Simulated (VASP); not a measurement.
# CeIn5Rh with r2SCAN + U: from relaxation to properties

How well does r2SCAN + U reproduce what experiment finds for CeIn5Rh? The cell is relaxed first, and properties follow on it. The steps: relaxing cell and atoms (r2SCAN + U) and single point with fields (r2SCAN + U). The start is a computed cell from the Materials Project.

Main program and level: VASP 6.6.1; r2SCAN, DFT+U (Ce f 6 eV, Rh d 4 eV), spin-polarised from a ferromagnetic start; plane waves and PAW (Ce, In_d, Rh_pv).

**What experiment says.**

For CeRhIn5, tetragonal HoCoGa5-type (In self-flux grown platelet, 1.9 K), “Magnetic structure of CeRhIn5 under magnetic field” (2007, arxiv:0704.1187) gives, by single-crystal neutron diffraction: lattice constant a 4.638 Å [no uncertainty printed; low-temperature value at 1.9 K, in the magnetically ordered state]; lattice constant c 7.521 Å [no uncertainty printed; low-temperature value at 1.9 K, in the magnetically ordered state].

This is a report of a sequence of runs, with most program output left out.

### 1. Set-up

Before any relaxation, the start is as follows. The structure is tetragonal, space group P4/mmm (No. 123). Conventional cell: a = 4.696 Å, b = 4.696 Å, c = 7.536 Å, α = 90.00°, β = 90.00°, γ = 90.00°. Nearest to Ce lie 12 In at 3.28 to 3.32 Å. Nearest to In lie 8 In at 3.28 Å and 4 Ce at 3.32 Å. Nearest to In lie 2 Rh at 2.77 Å and 7 In at 2.94 to 3.32 Å and 2 Ce at 3.28 Å. Rh has 8 In at 2.77 Å nearest. Farther neighbours are not listed.

### 2. Relaxing cell and atoms (r2SCAN + U)

The start need not lie at this functional's minimum. ISIF = 3 frees volume, shape and positions, and EDIFFG sets the threshold on forces and stress at which the search stops. r2SCAN adds the kinetic-energy density, costs more than a GGA and is run with LASPH. A Hubbard U penalises fractional filling of the localised shell, which semilocal functionals favour.

INCAR

```
SYSTEM = CeIn5Rh
PREC = Accurate
ENCUT = 400
EDIFF = 1E-06
NELM = 150
ISMEAR = 1
SIGMA = 0.2
LREAL = .FALSE.
ALGO = Normal
METAGGA = R2SCAN
LASPH = .TRUE.
NBANDS = 61
ISPIN = 2
MAGMOM = 1 0 0 0 0 0 0.6
LDAU = .TRUE.
LDAUTYPE = 2
LDAUL = 3 -1 2
LDAUU = 6 0 4
LDAUJ = 0 0 0
LDAUPRINT = 1
LMAXMIX = 6
AMIX = 0.2
BMIX = 1E-04
AMIX_MAG = 0.8
BMIX_MAG = 1E-04
LORBIT = 11
LWAVE = .FALSE.
LCHARG = .FALSE.
KPAR = 4
IBRION = 2
NSW = 60
ISIF = 3
EDIFFG = -0.01
```

POSCAR

```
CeIn5Rh
1.0
    4.6955009100      0.0000000000      0.0000000000
    0.0000000000      4.6955009100      0.0000000000
    0.0000000000      0.0000000000      7.5362368000
Ce In Rh
1 5 1
Direct
    0.0000000000      0.0000000000      0.0000000000
    0.5000000000      0.5000000000      0.0000000000
    0.5000000000      0.0000000000      0.6951825500
    0.0000000000      0.5000000000      0.3048174500
    0.5000000000      0.0000000000      0.3048174500
    0.0000000000      0.5000000000      0.6951825500
    0.0000000000      0.0000000000      0.5000000000
```

KPOINTS

```
Automatic mesh
0
Gamma
5 5 3
0 0 0
```

PAW data sets: Ce, In_d and Rh_pv (PBE family, release 64).

Command:

```bash
mpirun -np 4 vasp_std
```

It took 13 min on 4 MPI ranks of Intel Xeon 6975P-C (Granite Rapids), shared host; peak memory 1.6 GiB.

The magnetic state follows from one typed start and may not be the lowest. Experiment finds antiferromagnetic order in this phase (below 3.8 K, arxiv:cond-mat/0010196), so this ferromagnetic run describes another state. The k-mesh is coarse for a metal. DFT+U on an f shell has many metastable occupations, and no search among them was made. A U on the itinerant d states of such a compound is hard to justify; it moves the bands at the Fermi level and favours large moments. The PAW data sets were made with PBE, which is usual practice but a small mismatch for other functionals. The run keeps the 16 symmetry operations of its start, so it cannot find a distortion of lower symmetry.

Relaxation path:

| step | energy less that of the first step (eV) | largest force (eV/Å) | pressure (GPa) | volume (Å³) |
| --- | --- | --- | --- | --- |
| 1 | 0.0000 | 0.0767 | -1.56 | 166.16 |
| 2 | -1.6976 | 0.0233 | 2.38 | 160.65 |
| 3 | -1.7266 | 0.1003 | 0.67 | 163.84 |
| 4 | -1.7283 | 0.1133 | 0.36 | 164.45 |
| 5 | -1.7287 | 0.1235 | 0.13 | 164.91 |
| 6 | -1.7288 | 0.1263 | 0.11 | 164.99 |
| 7 | -1.7317 | 0.0681 | 0.15 | 164.87 |
| 8 | -1.7325 | 0.0128 | 0.35 | 164.71 |
| 9 | -1.7326 | 0.0102 | 0.31 | 164.76 |
| 10 | -1.7330 | 0.0052 | -0.21 | 165.83 |
| 11 | -1.7332 | 0.0080 | -0.03 | 165.40 |
| 12 | -1.7332 | 0.0098 | 0.01 | 165.36 |

| conventional cell, symmetrised | before | after | change |
| --- | --- | --- | --- |
| a (Å) | 4.696 | 4.676 | -0.4 % |
| b (Å) | 4.696 | 4.676 | -0.4 % |
| c (Å) | 7.536 | 7.564 | +0.4 % |
| volume (Å³/atom) | 23.74 | 23.62 | -0.5 % |

The atoms that moved most (Å, as changes of fractional coordinates times the final cell):

| atom | dx | dy | dz | length |
| --- | --- | --- | --- | --- |
| In4 | 0.000 | 0.000 | 0.013 | 0.013 |
| In5 | 0.000 | 0.000 | 0.013 | 0.013 |
| In6 | 0.000 | 0.000 | -0.013 | 0.013 |
| In3 | 0.000 | 0.000 | -0.013 | 0.013 |

Final coordinates:

```xyz
7
Lattice="4.6755 0.0000 0.0000 0.0000 4.6755 0.0000 0.0000 0.0000 7.5644" Properties=species:S:1:pos:R:3 pbc="T T T"
Ce    0.0000    0.0000    0.0000
In    2.3378    2.3378    0.0000
In    2.3378    0.0000    5.2458
In    0.0000    2.3378    2.3185
In    2.3378    0.0000    2.3185
In    0.0000    2.3378    5.2458
Rh    0.0000    0.0000    3.7822
```

This step gave:

```
electrons                                         : 92
bands                                             : 61
irreducible k-points                              : 12
symmetry operations                               : 16
free energy (TOTEN)                               : -167.5532 eV
energy at zero smearing                           : -167.5558 eV
Fermi energy                                      : 8.481 eV
pressure                                          : 0.01196 GPa
moment of the cell, from the last line of the log : 1.011 μB
metallic                                          : yes
SCF cycles over all ionic steps                   : 155
```

Spin moment in the PAW sphere by atom:

| atom | spin moment in the PAW sphere (μB) |
| --- | --- |
| Ce1 | 0.999 |
| In2 | -0.003 |
| In3 | -0.004 |
| In4 | -0.004 |
| In5 | -0.004 |
| In6 | -0.004 |
| Rh7 | -0.026 |

It ends with a largest force of 0.010 eV/Å and a pressure of 0.01 GPa.

### 3. Single point with fields (r2SCAN + U)

The relaxed cell gets a fresh self-consistent run, on a basis set for its own volume, to fix the density and to check the remaining stress.

INCAR, as its differences from that of step 2:

```diff
@@ -27,7 +27,5 @@
 LWAVE = .FALSE.
-LCHARG = .FALSE.
-KPAR = 4
-IBRION = 2
-NSW = 60
-ISIF = 3
-EDIFFG = -0.01
+LCHARG = .TRUE.
+ISIF = 2
+LELF = .TRUE.
+LVHAR = .TRUE.
```

POSCAR

```
CeIn5Rh
1.0
    4.6755072903      0.0000000000      0.0000000000
    0.0000000000      4.6755072903      0.0000000000
    0.0000000000      0.0000000000      7.5643537764
Ce In Rh
1 5 1
Direct
    0.0000000000      0.0000000000      0.0000000000
    0.5000000000      0.5000000000      0.0000000000
    0.5000000000      0.0000000000      0.6934918939
    0.0000000000      0.5000000000      0.3065081061
    0.5000000000      0.0000000000      0.3065081061
    0.0000000000      0.5000000000      0.6934918939
    0.0000000000      0.0000000000      0.5000000000
```

KPOINTS is that of step 2.

Command:

```bash
mpirun -np 4 vasp_std
```

Wall time 14 min (4 MPI ranks); peak memory 0.74 GiB.

The electronic loop ended without reaching EDIFF, so its numbers are not used.

At the end rms(c) stands at 3e-01, with no steady fall over the second half of the cycles shown.

### 4. Results

* relaxed volume: 23.62 Å³/atom
* relaxed conventional cell a, b, c: 4.676, 4.676, 7.564 Å
* space group after relaxing, within 0.02 Å: P4/mmm (No. 123)

With r2SCAN + U, CeIn5Rh relaxes to 23.62 Å³/atom in space group P4/mmm. Not obtained: single point with fields (r2SCAN + U), because the run did not converge. Spin-orbit coupling is left out, and with elements this heavy it would split and shift bands near the Fermi level. The k-sampling is coarse for a metal, so the Fermi level, moments, pressures and the shape of the cell carry errors. Only the typed magnetic starts were tried, so the magnetic ground state may differ and with it the other results. Only ferromagnetic starts were used, while the crystal orders antiferromagnetically, so what depends on the order belongs to another state. In such a metal, moments, volume and the states at the Fermi level hinge on the chosen U. No search among competing phases was made, and a listed structure need not be the one stable at ambient conditions. All values are for a static lattice at zero temperature.

Comparison with the measured values:

| quantity | measured | r2SCAN, DFT+U |
| --- | --- | --- |
| lattice constant a (Å) | 4.638 | 4.676 (+0.8 %) |
| lattice constant c (Å) | 7.521 | 7.564 (+0.6 %) |

Measured values from arxiv:0704.1187 (2007).

Verdict: The lattice constant a is off by +0.8 %. The lattice constant c is off by +0.6 %. The runs are ferromagnetic and the sample is antiferromagnetic, so the match is not graded. For lattice constants the calculation has a static lattice, without zero-point motion or thermal expansion (measured at up to 1.9 K).

[Lines on the potential files, build, host, timing and source positions are cut from VASP's logs without a mark.]

[Logs are printed without paths, hosts, clocks, repeated set-up lines and the standing remarks that a program may print on its own settings, such as how far it seeks lower states.]

[Hosts, paths, dates, database ids (printed as entryN), source tags and the programs' standing remarks are cut or masked in the printed files.]

[A measured line is paired with the nearest computed mode of its activity, which favours agreement.]

[In band tables of VASP the shares of atoms and orbitals are scaled to a sum of 1 inside the atoms' spheres.]
